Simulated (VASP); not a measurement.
# MnCoGe (P6_3/mmc) in VASP: a series of runs

Aim: see how the results for MnCoGe move with the level of theory and the settings. Levels: PBEsol, LDA. Tasks: single point, relaxation of cell and atoms.

All numbers are computed with VASP 6.6.1; they aren't measurements. Logs are shortened: lines on timing, memory, paths and dates and some standing lists are left out, and cuts for length are marked.

### 1 The cell of the first run

Symmetry: P6_3/mmc, No. 194, hexagonal system. The conventional cell has a = 4.091 Å, b = 4.091 Å, c = 5.144 Å, α = 90.00°, β = 90.00°, γ = 120.00°. Ge (site symmetry -6m2) has 5 Co at 2.36 to 2.57 Å and 6 Mn at 2.69 Å within 3.1 Å. Within 3.1 Å of Co (site symmetry -6m2) lie 5 Ge at 2.36 to 2.57 Å and 6 Mn at 2.69 Å. Within 3.4 Å of Mn (site symmetry -3m) lie 2 Mn at 2.57 Å and 6 Ge at 2.69 Å and 6 Co at 2.69 Å.

### 2 Single point, PBEsol, collinear spin, ferromagnetic start

File INCAR:

```
SYSTEM = MnCoGe
PREC = Accurate ; ENCUT = 520
EDIFF = 1E-7 ; ISMEAR = -1
SIGMA = 0.05 ; LREAL = .False.
LASPH = .True. ; NELM = 150
ALGO = Normal ; ISIF = 2
LWAVE = .False. ; LCHARG = .True.
ISPIN = 2 ; MAGMOM = 0 0 3 3 6 6
LORBIT = 11 ; NUPDOWN = 18.0
LMAXMIX = 4 ; GGA = PS
LELF = .True. ; LVHAR = .True.
NBANDS = 49
```

File KPOINTS:

```
regular mesh
0
Gamma
  6 6 5
  0 0 0
```

File POSCAR:

```
MnCoGe
1.0
    4.0911399262      0.0000000000      0.0000000000
   -2.0455699631      3.5430311065      0.0000000000
    0.0000000000      0.0000000000      5.1438820000
Ge Co Mn
2 2 2
Direct
    0.3333333333      0.6666666667      0.2500000000
    0.6666666667      0.3333333333      0.7500000000
    0.6666666667      0.3333333333      0.2500000000
    0.3333333333      0.6666666667      0.7500000000
    0.0000000000      0.0000000000      0.5000000000
    0.0000000000      0.0000000000      0.0000000000
```

Potentials or basis: VASP PAW PBE potentials, release 64 (Ge_d, Co, Mn_pv).

The run is started by

```
cat potpaw_PBE.64/Ge_d/POTCAR potpaw_PBE.64/Co/POTCAR potpaw_PBE.64/Mn_pv/POTCAR > POTCAR
mpirun -np 1 vasp_std > vasp.out
```

OUTCAR:

```text
SYSTEM = MnCoGe
   PREC = Accurate
   ENCUT = 520
   EDIFF = 1E-7
   ISMEAR = -1
   LREAL = .False.
   LASPH = .True.
   NELM = 150
   ISIF = 2
   ISPIN = 2
   LORBIT = 11
   NUPDOWN = 18.0
   GGA = PS

 ion  position               nearest neighbor table
   1  0.333  0.667  0.250-   3 2.36   3 2.36   3 2.36   4 2.57   4 2.57   5 2.69   6 2.69   6 2.69
                             5 2.69   6 2.69   5 2.69
   2  0.667  0.333  0.750-   4 2.36   4 2.36   4 2.36   3 2.57   3 2.57   5 2.69   6 2.69   5 2.69
                             6 2.69   5 2.69   6 2.69
   3  0.667  0.333  0.250-   1 2.36   1 2.36   1 2.36   2 2.57   2 2.57   5 2.69   6 2.69   5 2.69
                             6 2.69   5 2.69   6 2.69
   4  0.333  0.667  0.750-   2 2.36   2 2.36   2 2.36   1 2.57   1 2.57   5 2.69   6 2.69   6 2.69
                             5 2.69   6 2.69   5 2.69
   5  0.000  0.000  0.500-   6 2.57   6 2.57   3 2.69   4 2.69   1 2.69   2 2.69   1 2.69   4 2.69
                             2 2.69   3 2.69   2 2.69   3 2.69   1 2.69   4 2.69
   6  0.000  0.000  0.000-   5 2.57   5 2.57   3 2.69   4 2.69   1 2.69   2 2.69   1 2.69   4 2.69
                             2 2.69   3 2.69   2 2.69   3 2.69   1 2.69   4 2.69

  LATTYP: Found a hexagonal cell.
 ALAT       =     4.0911399262
 C/A-ratio  =     1.2573224316

  Lattice vectors:

 A1 = (   4.0911399262,   0.0000000000,   0.0000000000)
 A2 = (  -2.0455699631,   3.5430311065,   0.0000000000)
 A3 = (   0.0000000000,   0.0000000000,   5.1438820000)

Analysis of symmetry for initial positions (statically):
=====================================================================
 Subroutine PRICEL returns:
 Original cell was already a primitive cell.

 Routine SETGRP: Setting up the symmetry group for a
 hexagonal supercell.

 Subroutine GETGRP returns: Found 24 space group operations
 (whereof 12 operations were pure point group operations)
 out of a pool of 24 trial point group operations.

The static configuration has the point symmetry D_3d.
 The point group associated with its full space group is D_6h.

Analysis of symmetry for dynamics (positions and initial velocities):
=====================================================================
 Subroutine PRICEL returns:
 Original cell was already a primitive cell.

 Routine SETGRP: Setting up the symmetry group for a
 hexagonal supercell.

 Subroutine GETGRP returns: Found 24 space group operations
 (whereof 12 operations were pure point group operations)
 out of a pool of 24 trial point group operations.

The dynamic configuration has the point symmetry D_3d.
 The point group associated with its full space group is D_6h.

Analysis of structural, dynamic, and magnetic symmetry:
[... 156 lines left out ...]
  ---------------------------------------------------
  ext. energy  EPLUGINS =         0.00000000
  ---------------------------------------------------
  free energy    TOTEN  =       -30.91206552 eV

  energy without entropy =      -30.85393585  energy(sigma->0) =      -30.88300069

 E-fermi :   8.1900     XC(G=0): -13.1731

 val. band max:       14.0426842179   @ k =   0.3333   0.3333   0.0000
 cond. band min:       8.1993192089   @ k =   0.3333  -0.0000   0.2000
 fundamental gap:     -5.8433650089
 Fermi energy:        14.1356618202

 spin component 1

 k-point     1 :       0.0000    0.0000    0.0000
  band No.  band energies     occupation
      1     -40.1921      1.00000
      2     -39.9896      1.00000
      3     -39.9896      1.00000
      4     -39.9595      1.00000
      5     -39.9595      1.00000
      6     -39.9083      1.00000
[... 1060 lines left out ...]
     47      16.7317      0.00000
     48      17.0934      0.00000
 Fermi energy:         8.1900308056

 spin component 2

 k-point     1 :       0.0000    0.0000    0.0000
  band No.  band energies     occupation
      1     -35.6296      1.00000
      2     -35.4180      1.00000
      3     -35.4180      1.00000
      4     -35.3831      1.00000
      5     -35.3831      1.00000
      6     -35.3165      1.00000
[... 1060 lines left out ...]
     47      18.7118      0.00000
     48      19.0012      0.00000
 [bands above 48 left out]

------------------------ aborting loop because EDIFF is reached ----------------------------------------

  FORCE on cell =-STRESS in cart. coord.  units (eV):
  Direction    XX          YY          ZZ          XY          YZ          ZX
  --------------------------------------------------------------------------------------
  -------------------------------------------------------------------------------------
  Total       29.0502138     29.0502138     24.2468270      0.0000000      0.0000000      0.0000000
  in kB      624.2371607    624.2371607    521.0209669      0.0000000      0.0000000      0.0000000
  external PRESSURE =     589.8317628 kB  Pullay stress =       0.0000000 kB

 VOLUME and BASIS-vectors are now :
 -----------------------------------------------------------------------------
  energy-cutoff  :      520.00
  volume of cell :       74.56
      direct lattice vectors                 reciprocal lattice vectors
     4.091139926  0.000000000  0.000000000     0.244430652  0.141122103  0.000000000
    -2.045569963  3.543031106  0.000000000     0.000000000  0.282244206  0.000000000
     0.000000000  0.000000000  5.143882000     0.000000000  0.000000000  0.194405704

 POSITION                                       TOTAL-FORCE (eV/Angst)
 -----------------------------------------------------------------------------------
     -0.00000      2.36202      1.28597        -0.000000     -0.000000      0.000000
      2.04557      1.18101      3.85791         0.000000      0.000000      0.000000
      2.04557      1.18101      1.28597        -0.000000      0.000000     -0.000000
     -0.00000      2.36202      3.85791         0.000000     -0.000000     -0.000000
      0.00000      0.00000      2.57194         0.000000      0.000000      0.000000
      0.00000      0.00000      0.00000         0.000000      0.000000      0.000000
 -----------------------------------------------------------------------------------
    total drift:                                0.000000     -0.000000      0.000000

  FREE ENERGIE OF THE ION-ELECTRON SYSTEM (eV)
  ---------------------------------------------------
  free  energy   TOTEN  =       -30.9120655194 eV

  energy  without entropy=      -30.8539358549  energy(sigma->0) =      -30.88300069

 total charge

# of ion       s       p       d       tot
------------------------------------------
    1        1.169   1.434  10.126  12.728
    2        1.169   1.434  10.126  12.728
    3        0.532   0.591   7.074   8.198
    4        0.532   0.591   7.074   8.198
    5        0.358   6.333   4.939  11.630
    6        0.358   6.333   4.939  11.630
--------------------------------------------------
tot          4.117  16.717  44.278  65.112

 magnetization (x)

# of ion       s       p       d       tot
------------------------------------------
    1        0.154   0.435   0.095   0.684
    2        0.154   0.435   0.095   0.684
    3        0.140   0.252   2.508   2.899
    4        0.140   0.252   2.508   2.899
    5        0.097   0.153   4.267   4.517
    6        0.097   0.153   4.267   4.517
--------------------------------------------------
tot          0.782   1.679  13.739  16.200
```

OSZICAR:

```text
N       E                     dE             d eps       ncg     rms          rms(c)
DAV:   1     0.843754415679E+03    0.84375E+03   -0.34314E+04  5309   0.348E+03
DAV:   2     0.986980526700E+02   -0.74506E+03   -0.72101E+03  4116   0.819E+02
DAV:   3    -0.301091823210E+02   -0.12881E+03   -0.12623E+03  4197   0.234E+02
DAV:   4    -0.378750129043E+02   -0.77658E+01   -0.76672E+01  4714   0.620E+01
DAV:   5    -0.380617119223E+02   -0.18670E+00   -0.18647E+00  4832   0.104E+01    0.370E+01
DAV:   6    -0.416010718325E+02   -0.35394E+01   -0.10542E+02  4509   0.129E+02    0.527E+01
DAV:   7    -0.306600127259E+02    0.10941E+02   -0.54331E+01  4732   0.709E+01    0.141E+01
DAV:   8    -0.311636628316E+02   -0.50365E+00   -0.34362E+00  4675   0.136E+01    0.106E+01
DAV:   9    -0.309295218313E+02    0.23414E+00   -0.15795E+00  4708   0.165E+01    0.393E+00
DAV:  10    -0.309119169940E+02    0.17605E-01   -0.20835E-01  4756   0.630E+00    0.211E+00
DAV:  11    -0.309119541133E+02   -0.37119E-04   -0.38562E-02  5126   0.190E+00    0.617E-01
DAV:  12    -0.309120100443E+02   -0.55931E-04   -0.45734E-03  5096   0.493E-01    0.286E-01
DAV:  13    -0.309120865339E+02   -0.76490E-04   -0.62703E-04  5158   0.155E-01    0.132E-01
DAV:  14    -0.309120752474E+02    0.11287E-04   -0.11707E-04  5108   0.809E-02    0.682E-02
DAV:  15    -0.309120676137E+02    0.76336E-05   -0.47507E-05  4203   0.765E-02    0.317E-02
DAV:  16    -0.309120651479E+02    0.24658E-05   -0.74506E-06  4499   0.319E-02    0.106E-02
DAV:  17    -0.309120655602E+02   -0.41228E-06   -0.13214E-06  5073   0.109E-02    0.305E-03
DAV:  18    -0.309120655194E+02    0.40784E-07   -0.20344E-07  2889   0.431E-03
   1 F= -.30912066E+02 E0= -.30883001E+02  d E =-.581297E-01  mag=    18.0000
```

stdout:

```text
POSCAR found type information on POSCAR GeCoMn
 POSCAR found :  3 types and       6 ions
 scaLAPACK will be used
 -----------------------------------------------------------------------------
|                                                                             |
|                                                                             |
|     You enforced a specific xc type in the INCAR file but a different       |
|     I HOPE YOU KNOW WHAT YOU ARE DOING!                                     |
|                                                                             |
 -----------------------------------------------------------------------------

 LDA part: xc-table for (Slater+PW92), standard interpolation
 POSCAR, INCAR and KPOINTS ok, starting setup
 FFT: planning ... GRIDC
 FFT: planning ... GRID_SOFT
 FFT: planning ... GRID
 WAVECAR not read
 entering main loop
```

Run time: 1.7 min. Hardware: 1 thread of Intel Xeon 6975P-C (Granite Rapids), shared host; peak memory 0.28 GiB.

What came out:

* Free energy: -30.9121 eV
* Pressure: 59.0 GPa
* Net moment: 18.00 μB per cell
* Site moments: Ge +0.68; Co +2.90; Mn +4.52 μB
* Valence electrons inside the program's atomic spheres: Ge 12.73; Co 8.20; Mn 11.63

Caveat: the cell stands under pressure; the PAW data sets were made with another functional, which shifts forces and pressure a little; the total moment is fixed, so each spin has its own Fermi level.

(Continued in part 2 of 2.)
